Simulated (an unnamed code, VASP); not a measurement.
# Cross-check of Ca3PbO between VASP and the unnamed code, part 2 of 3

Aim: how closely do two programs agree when they are given the same cell, functional and k mesh? The cell is taken from a series of runs on this material, whose earlier steps may have relaxed, scaled, displaced or heated it; both programs get it as it stands.

VASP 6.6.1 and the unnamed code.

So far: Set-up; VASP: zone-centre phonons, PBEsol.

## 2. VASP: zone-centre phonons, PBEsol (continued)

Level of this step: PBEsol; plane waves and PAW (Ca_sv, Pb_d, O) (VASP).

OUTCAR, selected parts (step 2):

```text
ion  position               nearest neighbor table
   1  0.000  0.500  0.500-   5 2.42   5 2.42   4 3.43   4 3.43   4 3.43   4 3.43
   2  0.500  0.000  0.500-   5 2.42   5 2.42   4 3.43   4 3.43   4 3.43   4 3.43
   3  0.500  0.500  0.000-   5 2.42   5 2.42   4 3.43   4 3.43   4 3.43   4 3.43
   4  0.000  0.000  0.000-   1 3.43   2 3.43   3 3.43   1 3.43   2 3.43   1 3.43   3 3.43   1 3.43
                             2 3.43   3 3.43   2 3.43   3 3.43
   5  0.500  0.500  0.500-   1 2.42   2 2.42   3 2.42   3 2.42   2 2.42   1 2.42

  LATTYP: Found a simple cubic cell.
 ALAT       =     4.8466496881

 Subroutine GETGRP returns: Found 48 space group operations
 (whereof 48 operations were pure point group operations)

The static configuration has the point symmetry O_h .

 Found     35 irreducible k-points:

   k-points           NKPTS =     35   k-points in BZ     NKDIM =     35   number of bands    NBANDS=     31

   dimension x,y,z NGX =    40 NGY =   40 NGZ =   40
   dimension x,y,z NGXF=    80 NGYF=   80 NGZF=   80

   ENCUT  =  600.0 eV  44.10 Ry    6.64 a.u.   9.68  9.68  9.68*2*pi/ulx,y,z

   NELECT =      50.0000    total number of electrons

 k-points in reciprocal lattice and weights: Automatic mesh
   0.00000000  0.00000000  0.00000000       0.002
   0.12500000  0.00000000  0.00000000       0.012
   0.25000000  0.00000000  0.00000000       0.012
   0.37500000  0.00000000  0.00000000       0.012
   0.50000000  0.00000000  0.00000000       0.006
   0.12500000  0.12500000  0.00000000       0.023
   0.25000000  0.12500000  0.00000000       0.047
   0.37500000  0.12500000  0.00000000       0.047
   0.50000000  0.12500000  0.00000000       0.023
[...]
0.50000000  0.50000000  0.37500000       0.012
   0.50000000  0.50000000  0.50000000       0.002

 average (electrostatic) potential at core
       1 -44.8383       2 -44.8383       3 -44.8383       4 -91.3130       5 -70.8938

  Total       -0.9937479     -0.9937479     -0.9937479      0.0000000      0.0000000      0.0000000
  in kB      -13.9849826    -13.9849826    -13.9849826      0.0000000      0.0000000      0.0000000
[...]
POSITION                                       TOTAL-FORCE (eV/Angst)
 -----------------------------------------------------------------------------------
      0.00000      2.42332      2.42332         0.000000      0.000000      0.000000
      2.42332      0.00000      2.42332         0.000000      0.000000      0.000000
      2.42332      2.42332      0.00000         0.000000      0.000000      0.000000
      0.00000      0.00000      0.00000         0.000000      0.000000      0.000000
      2.42332      2.42332      2.42332         0.000000      0.000000      0.000000
 -----------------------------------------------------------------------------------
    total drift:                                0.000000      0.000000     -0.000000

 Eigenvectors and eigenvalues of the dynamical matrix
 ----------------------------------------------------

   1 f  =    8.129616 THz    51.079883 2PiTHz  271.174795 cm-1    33.621374 meV
             X         Y         Z           dx          dy          dz
      0.000000  2.423325  2.423325    -0.000000    0.000000   -0.288512
      2.423325  0.000000  2.423325     0.000000   -0.000000   -0.288512
      2.423325  2.423325  0.000000     0.000000    0.000000    0.079710
      0.000000  0.000000  0.000000     0.000000    0.000000   -0.037207
      2.423325  2.423325  2.423325    -0.000000   -0.000000    0.908727

   2 f  =    8.129616 THz    51.079883 2PiTHz  271.174795 cm-1    33.621374 meV
             X         Y         Z           dx          dy          dz
      0.000000  2.423325  2.423325     0.010006   -0.286229   -0.000000
      2.423325  0.000000  2.423325    -0.036218    0.079080    0.000000
      2.423325  2.423325  0.000000    -0.036218   -0.286229    0.000000
      0.000000  0.000000  0.000000    -0.004671   -0.036913    0.000000
      2.423325  2.423325  2.423325     0.114075    0.901538    0.000000

   3 f  =    8.129616 THz    51.079883 2PiTHz  271.174795 cm-1    33.621374 meV
             X         Y         Z           dx          dy          dz
      0.000000  2.423325  2.423325    -0.079080   -0.036218    0.000000
      2.423325  0.000000  2.423325     0.286229    0.010006    0.000000
      2.423325  2.423325  0.000000     0.286229   -0.036218   -0.000000
      0.000000  0.000000  0.000000     0.036913   -0.004671    0.000000
      2.423325  2.423325  2.423325    -0.901538    0.114075    0.000000

   4 f  =    6.961261 THz    43.738892 2PiTHz  232.202666 cm-1    28.789448 meV
             X         Y         Z           dx          dy          dz
      0.000000  2.423325  2.423325     0.009630   -0.012132   -0.353031
      2.423325  0.000000  2.423325    -0.004179    0.027954   -0.353031
      2.423325  2.423325  0.000000    -0.004179   -0.012132    0.813463
      0.000000  0.000000  0.000000     0.000410    0.001190    0.034643
      2.423325  2.423325  2.423325    -0.003482   -0.010107   -0.294103

   5 f  =    6.961261 THz    43.738892 2PiTHz  232.202666 cm-1    28.789448 meV
             X         Y         Z           dx          dy          dz
      0.000000  2.423325  2.423325    -0.773097   -0.110575   -0.000172
      2.423325  0.000000  2.423325     0.335513    0.254789   -0.000172
      2.423325  2.423325  0.000000     0.335513   -0.110575    0.000397
      0.000000  0.000000  0.000000    -0.032923    0.010851    0.000017
      2.423325  2.423325  2.423325     0.279509   -0.092118   -0.000143

   6 f  =    6.961261 THz    43.738892 2PiTHz  232.202666 cm-1    28.789448 meV
             X         Y         Z           dx          dy          dz
      0.000000  2.423325  2.423325     0.254607   -0.335294    0.012830
      2.423325  0.000000  2.423325    -0.110496    0.772591    0.012830
      2.423325  2.423325  0.000000    -0.110496   -0.335294   -0.029564
      0.000000  0.000000  0.000000     0.010843    0.032902   -0.001259
      2.423325  2.423325  2.423325    -0.092052   -0.279326    0.010689

   7 f  =    4.512578 THz    28.353364 2PiTHz  150.523399 cm-1    18.662515 meV
             X         Y         Z           dx          dy          dz
      0.000000  2.423325  2.423325     0.000000    0.240695    0.181921
      2.423325  0.000000  2.423325     0.639508   -0.000000   -0.181921
      2.423325  2.423325  0.000000    -0.639508   -0.240695   -0.000000
      0.000000  0.000000  0.000000    -0.000000    0.000000    0.000000
      2.423325  2.423325  2.423325     0.000000   -0.000000    0.000000

   8 f  =    4.512578 THz    28.353364 2PiTHz  150.523399 cm-1    18.662515 meV
             X         Y         Z           dx          dy          dz
      0.000000  2.423325  2.423325     0.000000   -0.145017   -0.649384
      2.423325  0.000000  2.423325     0.239312    0.000000    0.649384
      2.423325  2.423325  0.000000    -0.239312    0.145017    0.000000
      0.000000  0.000000  0.000000     0.000000   -0.000000   -0.000000
      2.423325  2.423325  2.423325    -0.000000    0.000000   -0.000000

   9 f  =    4.512578 THz    28.353364 2PiTHz  150.523399 cm-1    18.662515 meV
             X         Y         Z           dx          dy          dz
      0.000000  2.423325  2.423325     0.000000    0.648873   -0.212614
      2.423325  0.000000  2.423325    -0.183737    0.000000    0.212614
      2.423325  2.423325  0.000000     0.183737   -0.648873    0.000000
      0.000000  0.000000  0.000000    -0.000000   -0.000000   -0.000000
      2.423325  2.423325  2.423325     0.000000    0.000000   -0.000000

  10 f  =    2.922330 THz    18.361543 2PiTHz   97.478446 cm-1    12.085782 meV
             X         Y         Z           dx          dy          dz
      0.000000  2.423325  2.423325     0.023464    0.046198    0.417102
      2.423325  0.000000  2.423325     0.021256    0.050999    0.417102
      2.423325  2.423325  0.000000     0.021256    0.046198    0.460442
      0.000000  0.000000  0.000000    -0.031652   -0.068795   -0.621115
      2.423325  2.423325  2.423325     0.010143    0.022045    0.199032

  11 f  =    2.922330 THz    18.361543 2PiTHz   97.478446 cm-1    12.085782 meV
             X         Y         Z           dx          dy          dz
      0.000000  2.423325  2.423325    -0.105423   -0.406146    0.049852
      2.423325  0.000000  2.423325    -0.095500   -0.448348    0.049852
      2.423325  2.423325  0.000000    -0.095500   -0.406146    0.055032
      0.000000  0.000000  0.000000     0.142211    0.604801   -0.074235
      2.423325  2.423325  2.423325    -0.045570   -0.193804    0.023788

  12 f  =    2.922330 THz    18.361543 2PiTHz   97.478446 cm-1    12.085782 meV
             X         Y         Z           dx          dy          dz
      0.000000  2.423325  2.423325    -0.451103    0.097320    0.010045
      2.423325  0.000000  2.423325    -0.408642    0.107432    0.010045
      2.423325  2.423325  0.000000    -0.408642    0.097320    0.011089
      0.000000  0.000000  0.000000     0.608517   -0.144921   -0.014959
      2.423325  2.423325  2.423325    -0.194995    0.046439    0.004793

  13 f/i=    0.023024 THz     0.144662 2PiTHz    0.767989 cm-1     0.095218 meV
             X         Y         Z           dx          dy          dz
      0.000000  2.423325  2.423325     0.141927   -0.308578   -0.011258
      2.423325  0.000000  2.423325     0.141628   -0.309227   -0.011258
      2.423325  2.423325  0.000000     0.141628   -0.308578   -0.011282
      0.000000  0.000000  0.000000     0.324516   -0.707049   -0.025796
      2.423325  2.423325  2.423325     0.090769   -0.197766   -0.007215

  14 f/i=    0.023024 THz     0.144662 2PiTHz    0.767989 cm-1     0.095218 meV
             X         Y         Z           dx          dy          dz
      0.000000  2.423325  2.423325     0.309060    0.141972   -0.011505
      2.423325  0.000000  2.423325     0.308411    0.142270   -0.011505
      2.423325  2.423325  0.000000     0.308411    0.141972   -0.011529
      0.000000  0.000000  0.000000     0.706667    0.325302   -0.026361
      2.423325  2.423325  2.423325     0.197659    0.090989   -0.007373

  15 f/i=    0.023024 THz     0.144662 2PiTHz    0.767989 cm-1     0.095218 meV
             X         Y         Z           dx          dy          dz
      0.000000  2.423325  2.423325     0.015187   -0.005424    0.339332
      2.423325  0.000000  2.423325     0.015155   -0.005436    0.339332
      2.423325  2.423325  0.000000     0.015155   -0.005424    0.340046
      0.000000  0.000000  0.000000     0.034726   -0.012429    0.777518
      2.423325  2.423325  2.423325     0.009713   -0.003476    0.217476

 ELASTIC MODULI CONTR FROM IONIC RELAXATION (kBar)
 Direction    XX          YY          ZZ          XY          YZ          ZX
 --------------------------------------------------------------------------------
 XX           0.0000      0.0000      0.0000      0.0000      0.0000      0.0000
 YY           0.0000      0.0000      0.0000      0.0000      0.0000      0.0000
 ZZ           0.0000      0.0000      0.0000      0.0000      0.0000      0.0000
 XY           0.0000      0.0000      0.0000      0.0000      0.0000      0.0000
 YZ           0.0000      0.0000      0.0000      0.0000      0.0000      0.0000
 ZX           0.0000      0.0000      0.0000      0.0000      0.0000      0.0000
 --------------------------------------------------------------------------------
```

(Continued in part 3 of 3.)

[Lines on the potential files, build, host, timing and source positions are cut from VASP's logs without a mark.]

[Logs are printed without paths, hosts, clocks, repeated set-up lines and the standing remarks that a program may print on its own settings, such as how far it seeks lower states.]

[Hosts, paths, dates, database ids (printed as entryN), source tags and the programs' standing remarks are cut or masked in the printed files.]

[VASP runs that did not converge can be left out without a line of their own.]
